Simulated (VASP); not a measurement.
# Bi2Se3 (Paraguanajuatite) (R-3m) in VASP: single point with LDA

Aim: the single point of Bi2Se3 (Paraguanajuatite) with LDA.

All numbers are computed with VASP 6.6.1; they aren't measurements. Logs are shortened: lines on timing, memory, paths and dates and some standing lists are left out, and cuts for length are marked.

**1. The cell of the first run**

The structure is trigonal, space group R-3m (No. 166). The conventional cell has a = 4.143 Å, b = 4.143 Å, c = 28.636 Å, α = 90.00°, β = 90.00°, γ = 120.00°. Bi (site symmetry 3m) has 6 Se at 2.85 to 3.06 Å within 3.8 Å. Se (site symmetry -3m) has 6 Bi at 3.06 Å within 4.0 Å. Within 3.8 Å of Se (site symmetry 3m) lie 3 Bi at 2.85 Å and 3 Se at 3.56 Å.

**2. Single point, LDA, non-collinear spin, zero start, spin-orbit coupling**

Input file INCAR:

```
PREC = Accurate
ENCUT = 520
EDIFF = 1E-7
ISMEAR = 0
SIGMA = 0.01
LREAL = False
LASPH = True
NELM = 150
ALGO = Normal
ISIF = 2
LWAVE = False
LCHARG = False
MAGMOM = 0 0 0 0 0 0 0 0 0 0 0 0 0 0 0
LORBIT = 11
LSORBIT = True
GGA_COMPAT = False
LORBMOM = True
GGA = CA
NBANDS = 63
NCORE = 4
```

Input file KPOINTS:

```
Automatic mesh
0
Gamma
  12 12 12
```

Input file POSCAR:

```
Bi2Se3
1.0
    2.0714999284      1.1959810413      9.5453330000
   -2.0714999284      1.1959810413      9.5453330000
    0.0000000000     -2.3919620826      9.5453330000
Bi Se
2 3
Direct
    0.3998539295      0.3998539295      0.3998539295
    0.6001460705      0.6001460705      0.6001460705
    1.0000000000      0.0000000000      0.0000000000
    0.2126694318      0.2126694318      0.2126694318
    0.7873305682      0.7873305682      0.7873305682
```

Potentials or basis: VASP PAW LDA potentials, release 64 (Bi_d, Se).

On the command line:

```sh
$ cat potpaw_LDA.64/Bi_d/POTCAR potpaw_LDA.64/Se/POTCAR > POTCAR
$ mpirun -np 8 vasp_ncl > vasp.out
```

OUTCAR:

```text
PREC = Accurate
   ENCUT = 520
   EDIFF = 1E-7
   ISMEAR = 0
   LREAL = False
   LASPH = True
   NELM = 150
   ISIF = 2
   LORBIT = 11
   LSORBIT = True
   GGA = CA

 ion  position               nearest neighbor table
   1  0.400  0.400  0.400-   5 2.85   5 2.85   5 2.85   3 3.06   3 3.06   3 3.06
   2  0.600  0.600  0.600-   4 2.85   4 2.85   4 2.85   3 3.06   3 3.06   3 3.06
   3  0.000  0.000  0.000-   2 3.06   2 3.06   1 3.06   1 3.06   2 3.06   1 3.06
   4  0.213  0.213  0.213-   2 2.85   2 2.85   2 2.85
   5  0.787  0.787  0.787-   1 2.85   1 2.85   1 2.85

  LATTYP: Found a trigonal (rhomboedric) cell.
 ALAT       =     9.8404707553
 COS(alpha) =     0.9113725833

  Lattice vectors:

 A1 = (   2.0714999284,   1.1959810413,   9.5453330000)
 A2 = (  -2.0714999284,   1.1959810413,   9.5453330000)
 A3 = (   0.0000000000,  -2.3919620826,   9.5453330000)

Analysis of symmetry for initial positions (statically):
=====================================================================
 Subroutine PRICEL returns:
 Original cell was already a primitive cell.

 Routine SETGRP: Setting up the symmetry group for a
 trigonal (rhombohedral) supercell.

 Subroutine GETGRP returns: Found 12 space group operations
 (whereof 12 operations were pure point group operations)
 out of a pool of 12 trial point group operations.

The static configuration has the point symmetry D_3d.

Analysis of symmetry for dynamics (positions and initial velocities):
=====================================================================
 Subroutine PRICEL returns:
 Original cell was already a primitive cell.

 Routine SETGRP: Setting up the symmetry group for a
 trigonal (rhombohedral) supercell.

 Subroutine GETGRP returns: Found 12 space group operations
 (whereof 12 operations were pure point group operations)
 out of a pool of 12 trial point group operations.

The dynamic configuration has the point symmetry D_3d.

Analysis of structural, dynamic, and magnetic symmetry:
=====================================================================
 Subroutine PRICEL returns:
 Original cell was already a primitive cell.

 Routine SETGRP: Setting up the symmetry group for a
 trigonal (rhombohedral) supercell.

 Subroutine GETGRP returns: Found 12 space group operations
 (whereof 12 operations were pure point group operations)
 out of a pool of 12 trial point group operations.

The overall configuration has the point symmetry D_3d.

 Subroutine INISYM returns: Found 12 space group operations
 (whereof 12 operations are pure point group operations),
 and found     1 'primitive' translations

----------------------------------------------------------------------------------------

                                     Primitive cell

  volume of cell :     141.8899

  direct lattice vectors                    reciprocal lattice vectors
     2.071499928  1.195981041  9.545333000     0.241370996  0.139355609  0.034921080
    -2.071499928  1.195981041  9.545333000    -0.241370996  0.139355609  0.034921080
     0.000000000 -2.391962083  9.545333000     0.000000000 -0.278711219  0.034921080

  length of vectors
     9.840470755  9.840470755  9.840470755     0.280890415  0.280890415  0.280890415

  position of ions in fractional coordinates (direct lattice)
     0.399853929  0.399853929  0.399853929
     0.600146071  0.600146071  0.600146071
     0.000000000  0.000000000  0.000000000
     0.212669432  0.212669432  0.212669432
     0.787330568  0.787330568  0.787330568

  ion indices of the primitive-cell ions
   primitive index   ion index
                 1           1
                 2           2
                 3           3
                 4           4
                 5           5

----------------------------------------------------------------------------------------

 KPOINTS: Automatic mesh
[... 121 lines left out ...]

 E-fermi :   4.6601     XC(G=0):  -9.7861

 val. band max:        4.5816266454   @ k =   0.3333   0.3333   0.2500
 cond. band min:       4.8011845459   @ k =   0.0000   0.0000   0.0000
 fundamental gap:      0.2195579004
 Fermi energy:         4.6601396483

 k-point     1 :       0.0000    0.0000    0.0000
  band No.  band energies     occupation
      1     -19.7853      1.00000
      2     -19.7853      1.00000
      3     -19.7851      1.00000
      4     -19.7851      1.00000
      5     -19.7761      1.00000
      6     -19.7761      1.00000
[... 1501 lines left out ...]
     59       9.2593      0.00000
     60       9.2593      0.00000

 [... further k-points ...]

 [bands above 60 left out]

------------------------ aborting loop because EDIFF is reached ----------------------------------------

  FORCE on cell =-STRESS in cart. coord.  units (eV):
  Direction    XX          YY          ZZ          XY          YZ          ZX
  --------------------------------------------------------------------------------------
  -------------------------------------------------------------------------------------
  Total       -0.9193444     -0.9193444     -0.8171677      0.0000000     -0.0000000      0.0000000
  in kB      -10.3809540    -10.3809540     -9.2272066      0.0000000     -0.0000000      0.0000000
  external PRESSURE =      -9.9963715 kB  Pullay stress =       0.0000000 kB

 VOLUME and BASIS-vectors are now :
 -----------------------------------------------------------------------------
  energy-cutoff  :      520.00
  volume of cell :      141.89
      direct lattice vectors                 reciprocal lattice vectors
     2.071499928  1.195981041  9.545333000     0.241370996  0.139355609  0.034921080
    -2.071499928  1.195981041  9.545333000    -0.241370996  0.139355609  0.034921080
     0.000000000 -2.391962083  9.545333000     0.000000000 -0.278711219  0.034921080

 POSITION                                       TOTAL-FORCE (eV/Angst)
 -----------------------------------------------------------------------------------
      0.00000      0.00000     11.45022         0.000000      0.000000     -0.077650
      0.00000      0.00000     17.18578         0.000000     -0.000000      0.077650
      0.00000      0.00000      0.00000         0.000000      0.000000     -0.000000
      0.00000      0.00000      6.09000         0.000000     -0.000000     -0.159322
      0.00000      0.00000     22.54600         0.000000     -0.000000      0.159322
 -----------------------------------------------------------------------------------
    total drift:                                0.000000      0.000000      0.000000

  FREE ENERGIE OF THE ION-ELECTRON SYSTEM (eV)
  ---------------------------------------------------
  free  energy   TOTEN  =       -24.7783518655 eV

  energy  without entropy=      -24.7783518655  energy(sigma->0) =      -24.77835187

 orbital moment (x)

 # of ion     p       d       tot
 ----------------------------------------
  1        -0.000   0.000   0.000
  2        -0.000   0.000   0.000
  3         0.000   0.000   0.000
  4        -0.000   0.000  -0.000
  5        -0.000   0.000   0.000
 ----------------------------------------
           -0.000   0.000   0.000

 orbital moment (y)

 # of ion     p       d       tot
 ----------------------------------------
  1         0.000   0.000   0.000
  2         0.000   0.000   0.000
  3         0.000  -0.000  -0.000
  4         0.000   0.000   0.000
  5         0.000   0.000   0.000
 ----------------------------------------
            0.000   0.000   0.000

 orbital moment (z)

 # of ion     p       d       tot
 ----------------------------------------
  1         0.000   0.000   0.000
  2         0.000   0.000   0.000
  3         0.000   0.000   0.000
  4         0.000   0.000   0.000
  5         0.000  -0.000  -0.000
 ----------------------------------------
            0.000   0.000   0.000

 Spin-Orbit-Coupling matrix elements

 Ion:    1  E_soc:     -1.3750404
 l=   1
     0.0000000    -0.1633593    -0.1616009
    -0.1633593     0.0000000    -0.1633593
    -0.1616009    -0.1633593     0.0000000
 l=   2
     0.0000000    -0.0132643     0.0000000    -0.0132643    -0.0533025
    -0.0132643     0.0000000    -0.0398327    -0.0131755    -0.0132643
     0.0000000    -0.0398327     0.0000000    -0.0398327     0.0000000
    -0.0132643    -0.0131755    -0.0398327     0.0000000    -0.0132643
    -0.0533025    -0.0132643     0.0000000    -0.0132643     0.0000000
 l=   3
     0.0000000     0.0000000     0.0000000     0.0000000     0.0000000     0.0000000     0.0000000
     0.0000000     0.0000000     0.0000000     0.0000000     0.0000000     0.0000000     0.0000000
     0.0000000     0.0000000     0.0000000     0.0000000     0.0000000     0.0000000     0.0000000
     0.0000000     0.0000000     0.0000000     0.0000000     0.0000000     0.0000000     0.0000000
[... 69 lines left out ...]
 l=   2
     0.0000000     0.0000026     0.0000000     0.0000026     0.0000113
     0.0000026     0.0000000     0.0000063     0.0000032     0.0000026
     0.0000000     0.0000063     0.0000000     0.0000063     0.0000000
     0.0000026     0.0000032     0.0000063     0.0000000     0.0000026
     0.0000113     0.0000026     0.0000000     0.0000026     0.0000000
 l=   3
     0.0000000     0.0000000     0.0000000     0.0000000     0.0000000     0.0000000     0.0000000
     0.0000000     0.0000000     0.0000000     0.0000000     0.0000000     0.0000000     0.0000000
     0.0000000     0.0000000     0.0000000     0.0000000     0.0000000     0.0000000     0.0000000
     0.0000000     0.0000000     0.0000000     0.0000000     0.0000000     0.0000000     0.0000000
     0.0000000     0.0000000     0.0000000     0.0000000     0.0000000     0.0000000     0.0000000
     0.0000000     0.0000000     0.0000000     0.0000000     0.0000000     0.0000000     0.0000000
     0.0000000     0.0000000     0.0000000     0.0000000     0.0000000     0.0000000     0.0000000

 total charge

# of ion       s       p       d       tot
------------------------------------------
    1        1.610   1.111   9.962  12.682
    2        1.610   1.111   9.962  12.682
    3        1.480   2.310   0.022   3.812
    4        1.497   2.247   0.023   3.767
    5        1.497   2.247   0.023   3.767
--------------------------------------------------
tot          7.695   9.026  19.991  36.712

 magnetization (x)

# of ion       s       p       d       tot
------------------------------------------
    1        0.000   0.000  -0.000   0.000
    2        0.000   0.000  -0.000   0.000
    3        0.000   0.000  -0.000   0.000
    4       -0.000  -0.000   0.000  -0.000
    5       -0.000  -0.000   0.000  -0.000
--------------------------------------------------
tot          0.000  -0.000   0.000  -0.000

 magnetization (y)

# of ion       s       p       d       tot
------------------------------------------
    1        0.000   0.000   0.000   0.000
    2        0.000   0.000   0.000   0.000
    3        0.000   0.000   0.000   0.000
    4        0.000  -0.000   0.000  -0.000
    5        0.000   0.000   0.000   0.000
--------------------------------------------------
tot          0.000   0.000   0.000   0.000

 magnetization (z)

# of ion       s       p       d       tot
------------------------------------------
    1        0.000   0.000   0.000   0.000
    2        0.000   0.000   0.000   0.000
    3        0.000   0.000   0.000   0.000
    4        0.000   0.000   0.000   0.000
    5        0.000   0.000   0.000   0.000
--------------------------------------------------
tot          0.000   0.000   0.000   0.000
```

Run time: 43 min. Hardware: 8 MPI ranks of Intel Xeon 6975P-C (Granite Rapids), shared host; peak memory 0.64 GiB.

Results:

```yaml
Free_energy: -24.7784 eV
Pressure: -1.0 GPa
Largest_force: 0.159 eV/Å
Net_moment: 0.00 μB per cell
Valence_electrons_inside_the_program's_atomic_spheres: Bi 12.68; Se 3.81, 3.77
```

Forces in eV/Å, atoms in the order of the input:
```
Bi   0.000  0.000 -0.078
Bi   0.000  0.000  0.078
Se   0.000  0.000  0.000
Se   0.000  0.000 -0.159
Se   0.000  0.000  0.159
```

Moments on the atoms (μB; x, y, z):
```
Bi  0.00 0.00 0.00
Bi  0.00 0.00 0.00
Se  0.00 0.00 0.00
Se  0.00 0.00 0.00
Se  0.00 0.00 0.00
```
